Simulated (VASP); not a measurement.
# LuAgO2 (P1) in VASP: relaxation of the atoms with r2SCAN

Aim: the relaxation of the atoms of LuAgO2 with r2SCAN.

All numbers are computed with VASP 6.6.1; they aren't measurements. Logs are shortened: lines on timing, memory, paths and dates and some standing lists are left out, and cuts for length are marked.

**1. The cell of the first run**

The typed cell holds 8 atoms: a = 12.991 Å, b = 6.496 Å, c = 6.496 Å, α = 30.10°, β = 30.10°, γ = 30.10°.

**2. Relaxation of the atoms, r2SCAN**

The input, POSCAR:

```
LuAgO2
1.0
    3.3736040000      1.9477520000     12.3932620000
   -1.6868020000      0.9738760000      6.1966310000
    0.0000000000     -1.9477510000      6.1966310000
Lu Ag O
2 2 4
Direct
    0.2528390000      0.4959480000      0.4922280000
    0.7532720000      0.4978880000      0.4979060000
    0.0006330000      0.0061620000     -0.0079640000
    0.5001870000      0.0056550000      0.0094260000
    0.4465190000      0.8859630000      0.8891680000
    0.0617840000      0.1079020000      0.1166220000
    0.9434500000      0.8870980000      0.8807130000
    0.5498040000      0.1056250000      0.1134150000
```

The input, INCAR.step1:

```
  PREC = Accurate
  ENCUT = 580
  ISMEAR = 0
  SIGMA = 0.01
  LREAL = F
  LASPH = T
  NELM = 120
  GGA = PE
  ALGO = Normal
  EDIFF = 1E-5
  LWAVE = T
  LCHARG = F
  GGA_COMPAT = F
  IBRION = 2
  EDIFFG = -0.01
  NELMIN = 4
  NSW = 100
  KPAR = 8
```

The input, INCAR.step2:

```
  PREC = Accurate
  ENCUT = 580
  EDIFF = 1E-7
  ISMEAR = 0
  SIGMA = 0.01
  LREAL = F
  LASPH = T
  NELM = 120
  ALGO = Normal
  ISIF = 2
  LWAVE = F
  LCHARG = F
  METAGGA = R2SCAN
  LMIXTAU = T
  IBRION = 2
  NSW = 65
  EDIFFG = -0.03
  ISTART = 1
  GGA_COMPAT = F
  NELMIN = 4
  KPAR = 8
```

The input, KPOINTS:

```
Automatic mesh
0
Gamma
  3 6 6
```

Potentials or basis: VASP PAW PBE potentials, release 64 (Lu, Ag, O).

Launch:

```console
> cat potpaw_PBE.64/Lu/POTCAR potpaw_PBE.64/Ag/POTCAR potpaw_PBE.64/O/POTCAR > POTCAR
> cp INCAR.step1 INCAR
> mpirun -np 8 vasp_std > vasp.out
> cp INCAR.step2 INCAR
> mpirun -np 8 vasp_std > vasp.out
```

OUTCAR:

```text
PREC = Accurate
   ENCUT = 580
   EDIFF = 1E-7
   ISMEAR = 0
   LREAL = F
   LASPH = T
   NELM = 120
   ISIF = 2
   METAGGA = R2SCAN
   IBRION = 2
   NSW = 65
   EDIFFG = -0.03
   ISTART = 1
   NELMIN = 4

 ion  position               nearest neighbor table
   1  0.253  0.496  0.492-   6 2.13   6 2.16   8 2.19   7 2.20   5 2.21   5 2.23   2 3.37   2 3.37
                             2 3.38   2 3.38   4 3.53   3 3.63   3 3.64   3 3.70
   2  0.753  0.498  0.498-   7 2.15   7 2.17   6 2.17   5 2.21   8 2.26   8 2.28   1 3.37   1 3.37
                             1 3.38   1 3.38   4 3.60   4 3.60   3 3.63   3 3.65   3 3.67
   3  0.001  0.006  0.992-   7 2.14   6 2.16   4 3.34   4 3.37   4 3.38   4 3.41   1 3.63   2 3.63
                             1 3.64   2 3.65   2 3.67   1 3.70
   4  0.500  0.006  0.009-   8 1.88   5 2.15   3 3.34   3 3.37   3 3.38   3 3.41   1 3.53   2 3.60
                             2 3.60
   5  0.447  0.886  0.889-   4 2.15   2 2.21   1 2.21   1 2.23
   6  0.062  0.108  0.117-   1 2.13   3 2.16   1 2.16   2 2.17
   7  0.943  0.887  0.881-   3 2.14   2 2.15   2 2.17   1 2.20
   8  0.550  0.106  0.113-   4 1.88   1 2.19   2 2.26   2 2.28

  LATTYP: Found a base centered monoclinic cell.
 ALAT       =    12.5453846694
 B/A-ratio  =     0.2689119777
 C/A-ratio  =     0.4657691895
 COS(beta)  =    -0.1552563699

  Lattice vectors:

 A1 = (  -1.6868020000,   0.9738760000,   6.1966310000)
 A2 = (   0.0000000000,  -1.9477510000,   6.1966310000)
 A3 = (   5.0604060000,   2.9216270000,   0.0000000000)

Analysis of symmetry for initial positions (statically):
=====================================================================
 Subroutine PRICEL returns:
 Original cell was already a primitive cell.

 Routine SETGRP: Setting up the symmetry group for a
 base centered monoclinic supercell.

 Subroutine GETGRP returns: Found  1 space group operations
 (whereof  1 operations were pure point group operations)
 out of a pool of  4 trial point group operations.

The static configuration has the point symmetry C_1 .

Analysis of symmetry for dynamics (positions and initial velocities):
=====================================================================
 Subroutine PRICEL returns:
 Original cell was already a primitive cell.

 Routine SETGRP: Setting up the symmetry group for a
 base centered monoclinic supercell.

 Subroutine GETGRP returns: Found  1 space group operations
 (whereof  1 operations were pure point group operations)
 out of a pool of  4 trial point group operations.

The dynamic configuration has the point symmetry C_1 .

 Subroutine INISYM returns: Found  1 space group operations
 (whereof  1 operations are pure point group operations),
 and found     1 'primitive' translations

----------------------------------------------------------------------------------------

                                     Primitive cell

  volume of cell :     122.1531

  direct lattice vectors                    reciprocal lattice vectors
     3.373604000  1.947752000 12.393262000     0.148209452  0.085568760  0.026896331
    -1.686802000  0.973876000  6.196631000    -0.296418904  0.171137520  0.053792662
     0.000000000 -1.947751000  6.196631000     0.000000000 -0.342275041  0.053792690

  length of vectors
    12.991069425  6.495534712  6.495534598     0.173238180  0.346476360  0.346476344

  position of ions in fractional coordinates (direct lattice)
     0.252839000  0.495948000  0.492228000
     0.753272000  0.497888000  0.497906000
     0.000633000  0.006162000  0.992036000
     0.500187000  0.005655000  0.009426000
     0.446519000  0.885963000  0.889168000
     0.061784000  0.107902000  0.116622000
     0.943450000  0.887098000  0.880713000
     0.549804000  0.105625000  0.113415000

  ion indices of the primitive-cell ions
   primitive index   ion index
                 1           1
                 2           2
                 3           3
                 4           4
                 5           5
                 6           6
                 7           7
                 8           8

----------------------------------------------------------------------------------------

 KPOINTS: Automatic mesh

Automatic generation of k-mesh.
 Grid dimensions read from file:
 generate k-points for:    3    6    6

 Generating k-lattice:

  Cartesian coordinates                     Fractional coordinates (reciprocal lattice)
     0.049403151  0.028522920  0.008965444     0.333333333 -0.000000000 -0.000000000
    -0.049403151  0.028522920  0.008965444    -0.000000000  0.166666667 -0.000000000
     0.000000000 -0.057045840  0.008965448     0.000000000  0.000000000  0.166666667

  Length of vectors
     0.057746060  0.057746060  0.057746057

  Shift w.r.t. Gamma in fractional coordinates (k-lattice)
     0.000000000  0.000000000  0.000000000

 -----------------------------------------------------------------------------
|                                                                             |
|           W    W    AA    RRRRR   N    N  II  N    N   GGGG   !!!           |
|           W    W   A  A   R    R  NN   N  II  NN   N  G    G  !!!           |
|           W    W  A    A  R    R  N N  N  II  N N  N  G       !!!           |
|           W WW W  AAAAAA  RRRRR   N  N N  II  N  N N  G  GGG   !            |
|           WW  WW  A    A  R   R   N   NN  II  N   NN  G    G                |
|           W    W  A    A  R    R  N    N  II  N    N   GGGG   !!!           |
|                                                                             |
|     Your reciprocal lattice and k-lattice belong to different lattice       |
|     classes:                                                                |
|                                                                             |
|        The reciprocal lattice is base-centered monoclinic,                  |
|        whereas your k-lattice is rhombohedral (trigonal).                   |
|                                                                             |
|     Results are often still useful ...                                      |
|                                                                             |
 -----------------------------------------------------------------------------

 Subroutine IBZKPT returns following result:
 ===========================================

 Found     56 irreducible k-points:

 Following reciprocal coordinates:
            Coordinates               Weight
  0.000000  0.000000  0.000000      1.000000
  0.333333  0.000000  0.000000      2.000000
  0.000000  0.166667  0.000000      2.000000
 -0.000000 -0.000000 -0.166667      2.000000
  0.333333  0.166667  0.000000      2.000000
 -0.333333 -0.000000 -0.166667      2.000000
[... 16 lines left out ...]
 -0.000000 -0.166667 -0.333333      2.000000
  0.333333  0.333333  0.166667      2.000000
 [... further k-points ...]
   k-points           NKPTS =     56   k-points in BZ     NKDIM =     56   number of bands    NBANDS=     57
   number of dos      NEDOS =    301   number of ions     NIONS =      8
   total plane-waves  NPLWV = 314928
   dimension x,y,z NGX =   108 NGY =   54 NGZ =   54
   dimension x,y,z NGXF=   216 NGYF=  108 NGZF=  108
   ions per type =               2   2   4
   NGX,Y,Z   is equivalent  to a cutoff of  13.82, 13.82, 13.82 a.u.
   NGXF,Y,Z  is equivalent  to a cutoff of  27.64, 27.64, 27.64 a.u.
 SYSTEM =  unknown system
   PREC   = accura    normal or accurate (medium, high low for compatibility)
   ISTART =      1    job   : 0-new  1-cont  2-samecut
   ICHARG =      0    charge: 1-file 2-atom 10-const
   ISPIN  =      1    spin polarized calculation?
   LNONCOLLINEAR =      F non collinear calculations
   LSORBIT =      F    spin-orbit coupling
   LASPH  =      T    aspherical Exc in radial PAW
   ENCUT  =  580.0 eV  42.63 Ry    6.53 a.u.  25.51 12.76 12.76*2*pi/ulx,y,z
   NELM   =    120;   NELMIN=  4; NELMDL=  0     # of ELM steps
   EDIFF  = 0.1E-06   stopping-criterion for ELM
   LREAL  =      F    real-space projection
   EDIFFG = -.3E-01   stopping-criterion for IOM
   NSW    =     65    number of steps for IOM
   IBRION =      2    ionic relax: 0-MD 1-quasi-New 2-CG
   NFREE  =      1    steps in history (QN), initial steepest desc. (CG)
   ISIF   =      2    stress and relaxation
   ISYM   =      2    0-nonsym 1-usesym 2-fastsym
   POTIM  = 0.5000    time-step for ionic-motion
   TEBEG  =    0.0;   TEEND  =   0.0 temperature during run
   PSTRESS=    0.0 pullay stress
   NELECT =      96.0000    total number of electrons
   NUPDOWN=      -1.0000    fix difference up-down
   EMIN   =  10.00;   EMAX   =-10.00  energy-range for DOS
   EFERMI =   0.00;   METHOD = LEGACY
   ISMEAR =     0;   SIGMA  =   0.01  broadening in eV -4-tet -1-fermi 0-gaus
   EFERMI_NEDOS =   21; number of points for ismear=-14 and -15
   IALGO  =     38    algorithm
   IMIX   =      4    mixing-type and parameters
     AMIX     =   0.40;   BMIX     =  1.00
     AMIX_MAG =   1.60;   BMIX_MAG =  1.00
  volume/ion in A,a.u.               =      15.27       103.04
  Fermi-wavevector in a.u.,A,eV,Ry     =   1.510766  2.854933 31.054108  2.282413
  Thomas-Fermi vector in A             =   2.620912
   LORBIT       =      0    0 simple, 1 ext, 2 COOP (PROOUT), +10 PAW based schemes
   METAGGA = R2SCAN    functional components
   LHFCALC =     F    Hartree Fock is set to
   AEXX    =    0.0000 exact exchange contribution
   IVDW    =     0    specifies the selected vdW correction
   LEPSILON=     F    determine dielectric tensor
   LRPA    =     F    only Hartree local field effects (RPA)
 conjugate gradient relaxation of ions
 non-spin polarized calculation
 Gauss-broadening in eV      SIGMA  =   0.01
  energy-cutoff  :      580.00
  volume of cell :      122.15
 maximum number of plane-waves:      3919
 NGX is ok and might be reduce to   108
   NGX = 51   NGY = 25   NGZ = 25

--------------------------------------- Ionic step        1  -------------------------------------------

 number of electron      96.0000001 magnetization

 Free energy of the ion-electron system (eV)
  ---------------------------------------------------
  ext. energy  EPLUGINS =         0.00000000
  ---------------------------------------------------
  free energy    TOTEN  =      -162.07784192 eV

  energy without entropy =     -162.07784192  energy(sigma->0) =     -162.07784192

------------------------ aborting loop because EDIFF is reached ----------------------------------------

  FORCE on cell =-STRESS in cart. coord.  units (eV):
  Direction    XX          YY          ZZ          XY          YZ          ZX
  --------------------------------------------------------------------------------------
  -------------------------------------------------------------------------------------
  Total        4.4703515      4.1357273      4.7397159     -0.2313265     -0.4379058      0.1048991
  in kB       58.6337604     54.2447831     62.1667819     -3.0341106     -5.7436349      1.3758714
  external PRESSURE =      58.3484418 kB  Pullay stress =       0.0000000 kB
[... 107 lines left out ...]
  FREE ENERGIE OF THE ION-ELECTRON SYSTEM (eV)
  ---------------------------------------------------
  free  energy   TOTEN  =      -162.4814179040 eV

  energy  without entropy=     -162.4814179040  energy(sigma->0) =     -162.48141790

[... ionic steps 4 to 7 ...]

--------------------------------------- Ionic step        8  -------------------------------------------

 number of electron      96.0000009 magnetization

------------------------ aborting loop because EDIFF is reached ----------------------------------------
[... 79 lines left out ...]
--------------------------------------- Ionic step       10  -------------------------------------------

 number of electron      96.0000009 magnetization

 Free energy of the ion-electron system (eV)
  ---------------------------------------------------
  ext. energy  EPLUGINS =         0.00000000
  ---------------------------------------------------
  free energy    TOTEN  =      -162.55348404 eV

  energy without entropy =     -162.55348404  energy(sigma->0) =     -162.55348404

 E-fermi :   2.5150     XC(G=0): -11.6530

 val. band max:        2.4145211297   @ k =   0.0000   0.0000   0.0000
 cond. band min:       4.9614642934   @ k =   0.0000   0.0000   0.0000
 fundamental gap:      2.5469431637
 Fermi energy:         2.5150057322

 k-point     1 :       0.0000    0.0000    0.0000
  band No.  band energies     occupation
      1     -52.8705      2.00000
      2     -52.8351      2.00000
      3     -23.6878      2.00000
      4     -23.3379      2.00000
      5     -23.0407      2.00000
      6     -22.8897      2.00000
[... 1429 lines left out ...]
     56      10.1454      0.00000
     57      10.1540      0.00000

 [... further k-points ...]

------------------------ aborting loop because EDIFF is reached ----------------------------------------

  FORCE on cell =-STRESS in cart. coord.  units (eV):
  Direction    XX          YY          ZZ          XY          YZ          ZX
  --------------------------------------------------------------------------------------
  -------------------------------------------------------------------------------------
  Total        2.5693140      2.5732911      2.9009940     -0.0001390      0.0020032     -0.0002704
  in kB       33.6994845     33.7516490     38.0498467     -0.0018227      0.0262745     -0.0035465
  external PRESSURE =      35.1669934 kB  Pullay stress =       0.0000000 kB
[... 23 lines left out ...]
  FREE ENERGIE OF THE ION-ELECTRON SYSTEM (eV)
  ---------------------------------------------------
  free  energy   TOTEN  =      -162.5534840410 eV

  energy  without entropy=     -162.5534840410  energy(sigma->0) =     -162.55348404

 reached required accuracy - stopping structural energy minimisation
```

Wall time 1.9 h (8 MPI ranks of Intel Xeon 6975P-C (Granite Rapids), shared host); peak memory 1.2 GiB.

What came out:

| Quantity | Value |
| --- | --- |
| Free energy | -162.5535 eV |
| Energy gained by relaxing | 59.5 meV/atom |
| Ionic steps | 10 |
| Pressure after relaxing | 3.5 GPa |
| Largest force after relaxing | 0.026 eV/Å |
| Band gap on the k mesh | 2.55 eV |

Forces on the atoms (eV/Å):
```
Lu  -0.009  0.000 -0.009
Lu  -0.003  0.004  0.017
Ag   0.018 -0.019 -0.002
Ag   0.015  0.015  0.009
O   -0.007  0.004  0.002
O   -0.006  0.001  0.006
O   -0.003 -0.003 -0.001
O   -0.005 -0.003 -0.022
```

Step by step:
```csv
step,energy change (eV),largest force (eV/Å),pressure (GPa)
1,0.0000,3.8744,5.83
2,-0.2075,3.2506,4.85
3,-0.4036,1.0004,4.17
4,-0.4716,0.2302,3.51
5,-0.4725,0.2312,3.45
6,-0.4750,0.0852,3.52
7,-0.4750,0.0832,3.51
8,-0.4754,0.0339,3.53
9,-0.4754,0.0474,3.53
10,-0.4756,0.0261,3.52
```

Final structure:
```
CELL_PARAMETERS angstrom
3.37360 1.94775 12.39326
-1.68680 0.97388 6.19663
0.00000 -1.94775 6.19663
ATOMIC_POSITIONS crystal
Lu 0.25150 0.49821 0.49939
Lu 0.75135 0.49802 0.49881
Ag 0.00116 0.00336 0.99436
Ag 0.49888 0.99950 0.00287
O 0.44655 0.88763 0.88918
O 0.05669 0.10816 0.10876
O 0.94615 0.88873 0.88871
O 0.55622 0.10863 0.10944
```

Levels at points of the mesh, in eV from the valence-band top:
| k point | band 46 | band 47 | band 48 | band 49 | band 50 | band 51 |
| --- | --- | --- | --- | --- | --- | --- |
| (0.00, 0.00, 0.00) | -0.87 | -0.70 | 0.00 | 2.55 | 3.42 | 5.45 |
| (0.00, 0.50, 0.00) | -0.70 | -0.32 | 0.00 | 3.42 | 3.93 | 5.41 |
| (0.00, 0.00, 0.50) | -0.70 | -0.32 | 0.00 | 3.42 | 3.93 | 5.41 |
| (0.00, 0.50, 0.50) | -0.32 | -0.27 | -0.27 | 3.93 | 4.12 | 4.55 |

Caveat: the PAW data sets were made with another functional, which shifts forces and pressure a little; spin-orbit coupling is left out, which moves the levels of the heavy elements.
